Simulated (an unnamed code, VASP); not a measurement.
# BaZrO3 in two plane-wave programs, part 2 of 2

One calculation is typed for both programs; each brings its own data sets. How far apart do they land? The structure shown is the end of the unnamed-code relaxation below.

VASP 6.6.1 and the unnamed code.

So far: The structure; the unnamed code: relaxation, PBE0.

**3. VASP: single point, PBE0**

Level of this step: PBE0; plane waves and PAW (Ba_sv, Zr_sv, O) (VASP).

The same cell, functional, mesh and smearing now go to VASP, with its own data sets.

Lines of VASP's logs that name or quote its potential files are left out.

The run reads the wave functions of an earlier VASP run, which isn't shown here.

INCAR reads:

```
SYSTEM = BaZrO3
PREC = Accurate
ENCUT = 520
EDIFF = 1E-06
NELM = 100
ISMEAR = -1
SIGMA = 0.05
LREAL = .FALSE.
ALGO = Normal
LHFCALC = .TRUE.
AEXX = 0.25
GGA = PE
LASPH = .TRUE.
NBANDS = 26
PRECFOCK = Fast
LORBIT = 11
LWAVE = .FALSE.
LCHARG = .FALSE.
KPAR = 8
ISIF = 2
```

POSCAR reads:

```
BaZrO3
1.0
    4.1921333477      0.0000000000      0.0000000000
    0.0000000000      4.1921333477      0.0000000000
    0.0000000000      0.0000000000      4.1921333477
Ba Zr O
1 1 3
Direct
    0.0000000000      0.0000000000      0.0000000000
    0.5000000000      0.5000000000      0.5000000000
    0.5000000000      0.5000000000      0.0000000000
    0.5000000000      0.0000000000      0.5000000000
    0.0000000000      0.5000000000      0.5000000000
```

KPOINTS reads:

```
Automatic mesh
0
Gamma
4 4 4
0 0 0
```

Potentials, in the order of the species: Ba_sv, Zr_sv and O (PBE family, release 64).

The run is started by

```bash
$ mpirun -np 8 vasp_std
```

Numbers of over 12 decimals in the logs are rounded to 6 here.

The log of the run:

```text
[banner, memory and clock lines left out]
running    8 mpi-ranks, on    1 nodes
 distrk:  each k-point on    1 cores,    8 groups
 distr:  one band on    1 cores,    1 groups

 POSCAR found type information on POSCAR BaZrO
 POSCAR found :  3 types and       5 ions
|                                                                             |
|           W    W    AA    RRRRR   N    N  II  N    N   GGGG   !!!           |
|           W    W   A  A   R    R  NN   N  II  NN   N  G    G  !!!           |
|           W    W  A    A  R    R  N N  N  II  N N  N  G       !!!           |
|           W WW W  AAAAAA  RRRRR   N  N N  II  N  N N  G  GGG   !            |
|           WW  WW  A    A  R   R   N   NN  II  N   NN  G    G                |
|           W    W  A    A  R    R  N    N  II  N    N   GGGG   !!!           |
|                                                                             |
|     For optimal performance we recommend to set                             |
|       NCORE = 2 up to number-of-cores-per-socket                            |
|     NCORE specifies how many cores store one orbital (NPAR=cpu/NCORE).      |
|     This setting can greatly improve the performance of VASP for DFT.       |
|     The default, NCORE=1 might be grossly inefficient on modern             |
|     multi-core architectures or massively parallel machines. Do your        |
|     Unfortunately you need to use the default for GW and RPA                |
|     calculations (for HF NCORE is supported but not extensively tested      |
|     yet).                                                                   |
|                                                                             |

 LDA part: xc-table for (Slater+PW92), standard interpolation
 found WAVECAR, reading the header
 POSCAR, INCAR and KPOINTS ok, starting setup
 FFT: planning ... GRIDC
 FFT: planning ... GRID_SOFT
 FFT: planning ... GRID
 reading WAVECAR
 the WAVECAR file was read successfully
 initial charge from wavefunction
 entering main loop
       N       E                     dE             d eps       ncg     rms          rms(c)
DAV:   1    -0.525882266035E+02   -0.52588E+02   -0.11970E+00   548   0.842E+00    0.284E+00
DAV:   2    -0.525822621601E+02    0.59644E-02   -0.84882E-02   652   0.245E+00    0.189E+00
DAV:   3    -0.525726740479E+02    0.95881E-02   -0.31602E-02   570   0.129E+00    0.964E-01
DAV:   4    -0.525721569162E+02    0.51713E-03   -0.50490E-03   720   0.450E-01    0.482E-01
DAV:   5    -0.525715718920E+02    0.58502E-03   -0.13983E-03   622   0.237E-01    0.239E-01
DAV:   6    -0.525715022531E+02    0.69639E-04   -0.28318E-04   576   0.110E-01    0.127E-01
DAV:   7    -0.525714682728E+02    0.33980E-04   -0.23968E-05   618   0.385E-02    0.708E-02
DAV:   8    -0.525714592604E+02    0.90124E-05   -0.15723E-05   668   0.253E-02    0.407E-02
DAV:   9    -0.525714574291E+02    0.18313E-05   -0.32437E-06   582   0.141E-02    0.237E-02
DAV:  10    -0.525714569423E+02    0.48676E-06   -0.98005E-07   354   0.917E-03
   1 F= -.52571457E+02 E0= -.52571457E+02  d E =-.462729E-10
```

Hardware: 8 MPI ranks of Intel Xeon 6975P-C (Granite Rapids), shared host.

From OUTCAR (step 3):

```text
ion  position               nearest neighbor table
   1  0.000  0.000  0.000-   3 2.96   4 2.96   5 2.96   4 2.96   5 2.96   3 2.96   5 2.96   5 2.96
                             3 2.96   4 2.96   4 2.96   3 2.96   2 3.63   2 3.63   2 3.63   2 3.63
   2  0.500  0.500  0.500-   3 2.10   4 2.10   5 2.10   3 2.10   4 2.10   5 2.10   1 3.63   1 3.63
                             1 3.63   1 3.63   1 3.63   1 3.63   1 3.63   1 3.63
   3  0.500  0.500  0.000-   2 2.10   2 2.10   1 2.96   1 2.96   1 2.96   1 2.96
   4  0.500  0.000  0.500-   2 2.10   2 2.10   1 2.96   1 2.96   1 2.96   1 2.96
   5  0.000  0.500  0.500-   2 2.10   2 2.10   1 2.96   1 2.96   1 2.96   1 2.96

  LATTYP: Found a simple cubic cell.
 ALAT       =     4.1921333477

 Subroutine GETGRP returns: Found 48 space group operations
 (whereof 48 operations were pure point group operations)

The static configuration has the point symmetry O_h .

 Found     10 irreducible k-points:

   k-points           NKPTS =     10   k-points in BZ     NKDIM =     64   number of bands    NBANDS=     26

   dimension x,y,z NGX =    32 NGY =   32 NGZ =   32
   dimension x,y,z NGXF=    64 NGYF=   64 NGZF=   64

   ENCUT  =  520.0 eV  38.22 Ry    6.18 a.u.   7.79  7.79  7.79*2*pi/ulx,y,z

   NELECT =      40.0000    total number of electrons

 k-points in reciprocal lattice and weights: Automatic mesh
   0.00000000  0.00000000  0.00000000       0.016
   0.25000000  0.00000000  0.00000000       0.094
   0.50000000  0.00000000  0.00000000       0.047
   0.25000000  0.25000000  0.00000000       0.188
   0.50000000  0.25000000  0.00000000       0.188
   0.50000000  0.50000000  0.00000000       0.047
   0.25000000  0.25000000  0.25000000       0.125
   0.50000000  0.25000000  0.25000000       0.188
   0.50000000  0.50000000  0.25000000       0.094
   0.50000000  0.50000000  0.50000000       0.016

  exchange ACFDT corr.  =         0.00000000  see jH, gK, PRB 81, 115126

 average (electrostatic) potential at core
       1 -29.7160       2 -73.1035       3 -62.6076       4 -62.6076       5 -62.6076

 E-fermi :   3.4688

 k-point     1 :       0.0000    0.0000    0.0000
  band No.  band energies     occupation
    ...
     16       1.2852      2.00000
     17       1.2852      2.00000
     18       2.0638      2.00000
     19       2.0638      2.00000
     20       2.0638      2.00000
     21       7.7852      0.00000
     22       7.7852      0.00000
     23       7.7852      0.00000
     24       9.2408      0.00000
     25       9.2408      0.00000
    ...

 k-point     2 :       0.2500    0.0000    0.0000
  band No.  band energies     occupation
    ...
     16       0.8357      2.00000
     17       0.9085      2.00000
     18       0.9734      2.00000
     19       1.8914      2.00000
     20       1.8914      2.00000
     21       8.0061      0.00000
     22       9.0646      0.00000
     23       9.0646      0.00000
     24      10.1530      0.00000
     25      10.2249      0.00000
    ...

 k-point     3 :       0.5000    0.0000    0.0000
  band No.  band energies     occupation
    ...
     16       0.5187      2.00000
     17       0.5187      2.00000
     18       0.5806      2.00000
     19       1.7847      2.00000
     20       1.7847      2.00000
     21       8.2757      0.00000
     22      10.5397      0.00000
     23      10.5397      0.00000
     24      11.1450      0.00000
     25      11.4144      0.00000
    ...

  Total        0.4418911      0.4418911      0.4418911      0.0000000     -0.0000000      0.0000000
  in kB        9.6099387      9.6099387      9.6099387      0.0000000     -0.0000000      0.0000000
  external PRESSURE =       9.6099387 kB  Pullay stress =       0.0000000 kB

  energy-cutoff  :      520.00
  volume of cell :       73.67
      direct lattice vectors                 reciprocal lattice vectors
     4.192133348  0.000000000  0.000000000     0.238542030  0.000000000  0.000000000
     0.000000000  4.192133348  0.000000000     0.000000000  0.238542030  0.000000000
     0.000000000  0.000000000  4.192133348     0.000000000  0.000000000  0.238542030

 POSITION                                       TOTAL-FORCE (eV/Angst)
 -----------------------------------------------------------------------------------
      0.00000      0.00000      0.00000         0.000000      0.000000      0.000000
      2.09607      2.09607      2.09607         0.000000      0.000000      0.000000
      2.09607      2.09607      0.00000         0.000000      0.000000      0.000000
      2.09607      0.00000      2.09607         0.000000      0.000000      0.000000
      0.00000      2.09607      2.09607         0.000000      0.000000      0.000000
 -----------------------------------------------------------------------------------
    total drift:                               -0.000000     -0.000001     -0.000000

  FREE ENERGIE OF THE ION-ELECTRON SYSTEM (eV)
  ---------------------------------------------------
  free  energy   TOTEN  =       -52.5714569423 eV

  energy  without entropy=      -52.5714569423  energy(sigma->0) =      -52.57145694

 total charge
# of ion       s       p       d       tot
------------------------------------------
    1        1.998   5.638   0.234   7.870
    2        2.196   6.093   1.318   9.607
    3        1.565   3.522   0.000   5.087
    4        1.565   3.522   0.000   5.087
    5        1.565   3.522   0.000   5.087
--------------------------------------------------
tot          8.888  22.298   1.552  32.738

[... 3 further parts left out ...]
```

The run ends at a pressure of 0.96 GPa.

**4. Comparison**

Known differences besides the potentials themselves: exact exchange at q = 0 is treated differently, which shows on coarse meshes; VASP keeps PBE cores, the unnamed code makes them for the functional; the cutoff is 420 eV in the unnamed code and 520 eV in VASP; the unnamed code's pressure holds a Pulay correction, VASP's none; VASP takes a coarser grid for exact exchange (PRECFOCK = Fast). Total energies have different zeros and are not compared.

Compared:

```
              quantity  unnamed  VASP  difference
        pressure (GPa)    0.00   0.96       -0.96
gap on the k mesh (eV)   5.465  5.434      +0.031
```

A gap on the mesh is an upper bound, since the band edges may lie between its points.

**5. Summary of results**

| Item | Value |
| --- | --- |
| difference in gap on the k mesh (single point, PBE0) | 0.031 eV |
| difference in pressure (single point, PBE0) | -0.96 GPa |

**Reading.** The difference in pressure is -0.96 GPa (single point, PBE0), at about the 1 GPa picked in this series as the mark of a large difference. 1 further pair of this series is not shown here. How closely two codes agree says nothing of how well the functional describes the real material.

[Lines on the potential files, build, host, timing and source positions are cut from VASP's logs without a mark.]

[Logs are printed without paths, hosts, clocks, repeated set-up lines and the standing remarks that a program may print on its own settings, such as how far it seeks lower states.]

[Hosts, paths, dates, database ids (printed as entryN), source tags and the programs' standing remarks are cut or masked in the printed files.]

[VASP runs that did not converge can be left out without a line of their own.]
